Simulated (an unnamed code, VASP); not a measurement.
# Ti4HS8Cl: VASP beside the unnamed code

Wanted: the spread between two codes on one cell, functional and k mesh. The structure shown is the end of the VASP relaxation below.

Main program and level: unnamed code; plane waves, with VASP 6.6.1 beside it; single point at revPBE with D3(BJ).

### Step 1. Starting point

The cell holds 14 atoms: 8 S, 4 Ti, 1 Cl and 1 H. Cell: a = 6.824 Å, b = 6.824 Å, c = 22.060 Å, α = 90.0°, β = 90.0°, γ = 120.0°. It derives from TiS2. HCl (tilted) over a hollow site of the (0 0 1) slab of TiS2, cut from the database cell (so at first; earlier steps may have moved the atoms). Vacuum lies along c.

As a file:

```
S Ti Cl H
1.0
     6.82400    0.00000    0.00000
    -3.41200    5.90976    0.00000
     0.00000    0.00000   22.05990
S Ti Cl H
8 4 1 1
Direct
  0.33333 0.16667 0.36673
  0.33333 0.66667 0.36673
  0.83333 0.16667 0.36673
  0.83333 0.66667 0.36673
  0.17011 0.33750 0.49607
  0.16228 0.83206 0.49585
  0.66679 0.32869 0.49541
  0.66632 0.83315 0.49486
  0.00024 0.98423 0.43110
  0.99888 0.49951 0.43139
  0.51534 0.01428 0.43062
  0.48437 0.50014 0.43116
  0.78794 0.60509 0.63619
  0.94764 0.79053 0.65895
```

### Step 2. VASP: relaxation, revPBE with D3(BJ)

This run makes the geometry at which the two programs are then compared.

Lines of VASP's logs that name or quote its potential files are left out.

Input file INCAR:

```
SYSTEM = Ti4HS8Cl
PREC = Normal
ENCUT = 300
EDIFF = 1E-05
NELM = 120
ISMEAR = 0
SIGMA = 0.05
LREAL = Auto
ALGO = Fast
GGA = RE
IVDW = 12
LORBIT = 11
LWAVE = .FALSE.
LCHARG = .FALSE.
NCORE = 4
IBRION = 2
NSW = 60
ISIF = 2
EDIFFG = -0.03
POTIM = 0.4
MAXMIX = 40
IDIPOL = 3
LDIPOL = .TRUE.
DIPOL = 0.5 0.5 0.456
ISYM = 0
```

Input file POSCAR:

```
Ti4HS8Cl
1.0
    6.8240011452      0.0000000000      0.0000000000
   -3.4120005726      5.9097583472      0.0000000000
    0.0000000000      0.0000000000     22.0599000000
S Ti Cl H
8 4 1 1
Selective dynamics
Direct
    0.3333333300      0.1666666700      0.3667287700  F F F
    0.3333333300      0.6666666700      0.3667287700  F F F
    0.8333333300      0.1666666700      0.3667287700  F F F
    0.8333333300      0.6666666700      0.3667287700  F F F
    0.1666666700      0.3333333300      0.4958091400  T T T
    0.1666666700      0.8333333300      0.4958091400  T T T
    0.6666666700      0.3333333300      0.4958091400  T T T
    0.6666666700      0.8333333300      0.4958091400  T T T
    0.0000000000      0.0000000000      0.4312689500  T T T
    0.0000000000      0.5000000000      0.4312689500  T T T
    0.5000000000      0.0000000000      0.4312689500  T T T
    0.5000000000      0.5000000000      0.4312689500  T T T
    0.8333333300      0.6666666700      0.5783117800  T T T
    0.8955947600      0.7272418600      0.6332712300  T T T
```

Input file KPOINTS:

```
Automatic mesh
0
Gamma
3 3 1
0 0 0
```

The projector-augmented-wave data sets are S, Ti, Cl and H (PBE family, release 64).

Run with:

```
$ mpirun -np 4 vasp_std
```

Numbers of over 12 decimals in the logs are rounded to 6 here.

Output:

```text
[banner, memory and clock lines left out]
running    4 mpi-ranks, on    1 nodes
 distrk:  each k-point on    4 cores,    1 groups
 distr:  one band on    4 cores,    1 groups

 POSCAR found type information on POSCAR S TiClH
 POSCAR found :  4 types and      14 ions
|                                                                             |
|               ----> ADVICE to this user running VASP <----                  |
|                                                                             |
|     You enforced a specific xc type in the INCAR file but a different       |
|     [... a line on the potential file left out ...]
|     I HOPE YOU KNOW WHAT YOU ARE DOING!                                     |
|                                                                             |

 LDA part: xc-table for (Slater+PW92), standard interpolation
 POSCAR, INCAR and KPOINTS ok, starting setup
 FFT: planning ... GRIDC
 FFT: planning ... GRID_SOFT
 FFT: planning ... GRID
 WAVECAR not read
 entering main loop
       N       E                     dE             d eps       ncg     rms          rms(c)
DAV:   1     0.546275882661E+03    0.54628E+03   -0.18216E+04   448   0.789E+02
DAV:   2     0.225097996214E+02   -0.52377E+03   -0.51592E+03   636   0.231E+02
DAV:   3    -0.905658591367E+02   -0.11308E+03   -0.11065E+03   544   0.112E+02
DAV:   4    -0.957930661560E+02   -0.52272E+01   -0.52128E+01   500   0.297E+01
DAV:   5    -0.959725948908E+02   -0.17953E+00   -0.17945E+00   656   0.567E+00    0.377E+01
RMM:   6    -0.828658596087E+02    0.13107E+02   -0.12298E+02   482   0.448E+01    0.145E+01
RMM:   7    -0.807466006249E+02    0.21193E+01   -0.30729E+01   440   0.303E+01    0.169E+01
RMM:   8    -0.799376056765E+02    0.80899E+00   -0.12725E+01   447   0.176E+01    0.604E+00
RMM:   9    -0.799568605588E+02   -0.19255E-01   -0.26872E+00   491   0.617E+00    0.171E+00
RMM:  10    -0.799030618742E+02    0.53799E-01   -0.47788E-01   464   0.251E+00    0.150E+00
RMM:  11    -0.798817603267E+02    0.21302E-01   -0.22392E-01   466   0.229E+00    0.757E-01
RMM:  12    -0.798774243886E+02    0.43359E-02   -0.78770E-02   459   0.123E+00    0.569E-01
RMM:  13    -0.798776409763E+02   -0.21659E-03   -0.23733E-02   503   0.570E-01    0.435E-01
RMM:  14    -0.798775372293E+02    0.10375E-03   -0.42157E-03   449   0.273E-01    0.357E-01
[...]
RMM:  21    -0.798774352987E+02   -0.20650E-03   -0.12178E-04   404   0.579E-02    0.165E-02
RMM:  22    -0.798776163675E+02   -0.18107E-03   -0.44568E-05   343   0.250E-02    0.152E-02
RMM:  23    -0.798776638550E+02   -0.47487E-04   -0.13367E-05   264   0.169E-02    0.787E-03
RMM:  24    -0.798778002927E+02   -0.13644E-03   -0.20412E-05   265   0.137E-02    0.929E-03
RMM:  25    -0.798778902890E+02   -0.89996E-04   -0.11304E-05   261   0.149E-02    0.292E-03
RMM:  26    -0.798779136956E+02   -0.23407E-04   -0.36752E-06   239   0.795E-03    0.370E-03
RMM:  27    -0.798779249188E+02   -0.11223E-04   -0.10265E-06   174   0.447E-03    0.247E-03
RMM:  28    -0.798779315347E+02   -0.66158E-05   -0.75413E-07   164   0.413E-03
   1 F= -.87092878E+02 E0= -.87086548E+02  d E =-.870929E+02
[...]
2 F= -.87405907E+02 E0= -.87400264E+02  d E =-.313029E+00
[...]
3 F= -.87422018E+02 E0= -.87416952E+02  d E =-.329140E+00
[...]
4 F= -.87590189E+02 E0= -.87586065E+02  d E =-.168171E+00
[...]
5 F= -.87774729E+02 E0= -.87772090E+02  d E =-.352711E+00
[...]
6 F= -.87832437E+02 E0= -.87829814E+02  d E =-.577073E-01
 ZBRENT: can't locate minimum, use default step
 trial-energy change:   -0.057707  1 .order   -0.057949   -0.061774   -0.054123
 step:   1.3790(harm=  2.7837)  dis= 0.10776  next Energy=   -88.024121 (dE=-0.249E+00)
 bond charge predicted
       N       E                     dE             d eps       ncg     rms          rms(c)
DAV:   1    -0.807224200361E+02   -0.83505E-01   -0.17301E+01   440   0.132E+01    0.261E+00
RMM:   2    -0.807697276560E+02   -0.47308E-01   -0.68375E-01   447   0.334E+00    0.973E-01
RMM:   3    -0.807875211964E+02   -0.17794E-01   -0.18684E-01   515   0.154E+00    0.909E-01
RMM:   4    -0.807884970006E+02   -0.97580E-03   -0.14796E-02   462   0.537E-01    0.506E-01
RMM:   5    -0.807881695338E+02    0.32747E-03   -0.53870E-03   462   0.287E-01    0.245E-01
RMM:   6    -0.807884347742E+02   -0.26524E-03   -0.18907E-03   450   0.187E-01    0.174E-01
RMM:   7    -0.807882283406E+02    0.20643E-03   -0.93011E-04   469   0.119E-01    0.781E-02
RMM:   8    -0.807885292855E+02   -0.30094E-03   -0.34294E-04   452   0.808E-02    0.366E-02
RMM:   9    -0.807885452477E+02   -0.15962E-04   -0.13047E-04   427   0.463E-02    0.242E-02
RMM:  10    -0.807885672270E+02   -0.21979E-04   -0.18790E-05   266   0.186E-02    0.237E-02
RMM:  11    -0.807885631126E+02    0.41145E-05   -0.22386E-05   281   0.158E-02
   7 F= -.87960240E+02 E0= -.87957599E+02  d E =-.185510E+00
 curvature:  -1.71 expect dE=-0.122E+00 dE for cont linesearch -0.437E-01
 ZBRENT: increasing intervall
 opt :   3.4476  next Energy=   -88.015043 (dE=-0.240E+00)
 bond charge predicted
[... the rest is left out ...]
```

Hardware: 4 MPI ranks of Intel Xeon 6975P-C (Granite Rapids), shared host.

From OUTCAR (step 2):

```text
ion  position               nearest neighbor table
   1  0.333  0.167  0.367-   9 2.43  12 2.43  11 2.43
   2  0.333  0.667  0.367-  10 2.43  11 2.43  12 2.43
   3  0.833  0.167  0.367-  11 2.43  10 2.43   9 2.43
   4  0.833  0.667  0.367-  12 2.43   9 2.43  10 2.43
   5  0.167  0.333  0.496-  12 2.43   9 2.43  10 2.43
   6  0.167  0.833  0.496-  11 2.43  10 2.43   9 2.43  13 2.68
   7  0.667  0.333  0.496-  10 2.43  11 2.43  12 2.43  13 2.68
   8  0.667  0.833  0.496-   9 2.43  12 2.43  11 2.43  13 2.68
   9  0.000  0.000  0.431-   1 2.43   4 2.43   3 2.43   8 2.43   5 2.43   6 2.43
  10  0.000  0.500  0.431-   2 2.43   3 2.43   4 2.43   7 2.43   6 2.43   5 2.43
  11  0.500  0.000  0.431-   3 2.43   2 2.43   1 2.43   6 2.43   7 2.43   8 2.43
  12  0.500  0.500  0.431-   4 2.43   1 2.43   2 2.43   5 2.43   8 2.43   7 2.43
  13  0.833  0.667  0.578-  14 1.28   8 2.68   6 2.68   7 2.68
  14  0.896  0.727  0.633-  13 1.28

 Found      5 irreducible k-points:

   k-points           NKPTS =      5   k-points in BZ     NKDIM =      5   number of bands    NBANDS=     44

   dimension x,y,z NGX =    30 NGY =   30 NGZ =   96
   dimension x,y,z NGXF=    60 NGYF=   60 NGZF=  192

   ENCUT  =  300.0 eV  22.05 Ry    4.70 a.u.   9.64  9.64 31.15*2*pi/ulx,y,z

   NELECT =      72.0000    total number of electrons

 k-points in reciprocal lattice and weights: Automatic mesh
   0.00000000  0.00000000  0.00000000       0.111
   0.33333333 -0.00000000  0.00000000       0.222
   0.00000000  0.33333333  0.00000000       0.222
  -0.33333333  0.33333333  0.00000000       0.222
   0.33333333  0.33333333  0.00000000       0.222

 Edisp (eV)   -6.91032

 dipolmoment           0.000000      0.000000     -0.090695 electrons x Angstroem

 average (electrostatic) potential at core
       1 -94.0507       2 -94.0862       3 -94.0917       4 -94.0955       5 -94.0882
       6 -94.0897       7 -94.0955       8 -94.0747       9 -33.6042      10 -33.6859
      11 -33.5963      12 -33.6044      13 -98.5996      14 -42.2089

 E-fermi :  -2.9478

 k-point     1 :       0.0000    0.0000    0.0000
  band No.  band energies     occupation
    ...
     32      -4.2769      2.00000
     33      -4.2465      2.00000
     34      -4.1953      2.00000
     35      -3.1080      1.99999
     36      -3.0906      1.99995
     37      -2.8059      0.00006
     38      -2.5686      0.00000
     39      -2.5489      0.00000
     40      -2.4108      0.00000
     41      -2.4070      0.00000
    ...

 k-point     2 :       0.3333   -0.0000    0.0000
  band No.  band energies     occupation
    ...
     32      -4.6386      2.00000
     33      -4.2990      2.00000
     34      -4.2353      2.00000
     35      -3.7982      2.00000
     36      -3.7611      2.00000
     37      -2.6318      0.00000
     38      -2.3075      0.00000
     39      -2.1508      0.00000
     40      -2.0674      0.00000
     41      -1.6749      0.00000
    ...

 k-point     3 :       0.0000    0.3333    0.0000
  band No.  band energies     occupation
    ...
     32      -4.6320      2.00000
     33      -4.3025      2.00000
     34      -4.2383      2.00000
     35      -3.7981      2.00000
     36      -3.7637      2.00000
     37      -2.6288      0.00000
     38      -2.3054      0.00000
     39      -2.1486      0.00000
     40      -2.0641      0.00000
     41      -1.6718      0.00000
    ...

 Edisp (eV)   -6.91007

  Total      -5.43464    -5.23236    -0.58725     0.00399     0.17616     0.02597
  in kB      -9.78745    -9.42315    -1.05760     0.00718     0.31725     0.04677
  external pressure =       -6.76 kB  Pullay stress =        0.00 kB

  energy-cutoff  :      300.00
  volume of cell :      889.64
      direct lattice vectors                 reciprocal lattice vectors
     6.824001145  0.000000000  0.000000000     0.146541593  0.084605828  0.000000000
    -3.412000573  5.909758347  0.000000000     0.000000000  0.169211657  0.000000000
     0.000000000  0.000000000 22.059900000     0.000000000  0.000000000  0.045331121

 POSITION                                       TOTAL-FORCE (eV/Angst)
 -----------------------------------------------------------------------------------
      1.70600      0.98496      8.09000        -0.027900      0.000509      0.067420
     -0.00000      3.93984      8.09000         0.026953     -0.200962     -0.031301
      5.11800      0.98496      8.09000        -0.131069      0.069728     -0.047113
      3.41200      3.93984      8.09000         0.136159      0.103940     -0.009350
      0.00929      1.99457     10.94317        -0.008065     -0.002873     -0.007578
     -1.73161      4.91727     10.93829        -0.005957      0.001306      0.002833
      3.42866      1.94250     10.92873         0.008530      0.001026      0.001542
      1.70429      4.92372     10.91649         0.002852      0.010644      0.013452
     -3.35657      5.81655      9.51002        -0.000169     -0.000878      0.005763
      5.11203      2.95200      9.51632         0.008689      0.006571      0.005014
      3.46797      0.08437      9.49936        -0.012502     -0.002148      0.001755
      1.59888      2.95573      9.51132        -0.003520     -0.007248     -0.005509
      3.31230      3.57595     14.03424         0.007537      0.007027      0.007560
      3.76943      4.67183     14.53630        -0.001538      0.013357     -0.004486
 -----------------------------------------------------------------------------------
    total drift:                               -0.003798     -0.007218     -0.023686

  FREE ENERGIE OF THE ION-ELECTRON SYSTEM (eV)
  ---------------------------------------------------
  free  energy   TOTEN  =       -88.4388342359 eV

  energy  without entropy=      -88.4388322337  energy(sigma->0) =      -88.43883323

 reached required accuracy - stopping structural energy minimisation

 vacuum level on the upper side and lower side of the slab         2.323         2.700

 total charge
# of ion       s       p       d       tot
------------------------------------------
    1        1.359   2.381   0.000   3.740
    2        1.360   2.382   0.000   3.742
    3        1.360   2.382   0.000   3.742
    4        1.360   2.381   0.000   3.741
    5        1.360   2.381   0.000   3.741
    6        1.360   2.381   0.000   3.741
    7        1.361   2.384   0.000   3.744
    8        1.360   2.383   0.000   3.743
    9        0.453   0.782   2.420   3.655
   10        0.447   0.789   2.398   3.634
   11        0.454   0.788   2.424   3.666
   12        0.453   0.783   2.421   3.658
   13        1.603   3.564   0.000   5.167
   14        0.550   0.046   0.000   0.595
--------------------------------------------------
tot         14.839  25.807   9.664  50.309

[... 2 further parts left out ...]
```

CONTCAR:

```
Ti4HS8Cl
   1.00000000000000
     6.8240011451999996    0.0000000000000000    0.0000000000000000
    -3.4120005725999998    5.9097583472000004    0.0000000000000000
     0.0000000000000000    0.0000000000000000   22.0598999999999990
  S               Ti              Cl              H
     8     4     1     1
Selective dynamics
Direct
     0.3333333300000021    0.1666666699999979    0.3667287700000017   F   F   F
     0.3333333300000021    0.6666666699999979    0.3667287700000017   F   F   F
     0.8333333300000021    0.1666666699999979    0.3667287700000017   F   F   F
     0.8333333300000021    0.6666666699999979    0.3667287700000017   F   F   F
     0.1701135019599904    0.3375044008361167    0.4960661967873591   T   T   T
     0.1622769095616168    0.8320600601617619    0.4958451062752964   T   T   T
     0.6667873433376903    0.3286934512306532    0.4954117201052500   T   T   T
     0.6663247256382349    0.8331512316009840    0.4948566910866229   T   T   T
     0.0002368973597555    0.9842278358286899    0.4310998918867583   T   T   T
     0.9988808066690135    0.4995122778737097    0.4313856563013115   T   T   T
     0.5153403750877714    0.0142768541107440    0.4306165850241778   T   T   T
     0.4843738680071814    0.5001441263203165    0.4311589377039484   T   T   T
     0.7879358959572508    0.6050926325700610    0.6361879666977337   T   T   T
     0.9476427425985435    0.7905276172303231    0.6589469826273849   T   T   T
```

This run has no spin polarisation, so a moment on Ti, if there is one, isn't seen. The gap is read on the k-mesh alone, so it is an upper bound where the band edges lie off the mesh. LASPH is off, so gradient terms of the non-spherical density inside the spheres are left out; for open d or f shells this can shift gaps and moments. The data set Ti keeps the semicore shell frozen, which is cheaper and a little less accurate.

(Continued in part 2 of 2.)

[Lines on the potential files, build, host, timing and source positions are cut from VASP's logs without a mark.]

[Logs are printed without paths, hosts, clocks, repeated set-up lines and the standing remarks that a program may print on its own settings, such as how far it seeks lower states.]

[Hosts, paths, dates, database ids (printed as entryN), source tags and the programs' standing remarks are cut or masked in the printed files.]
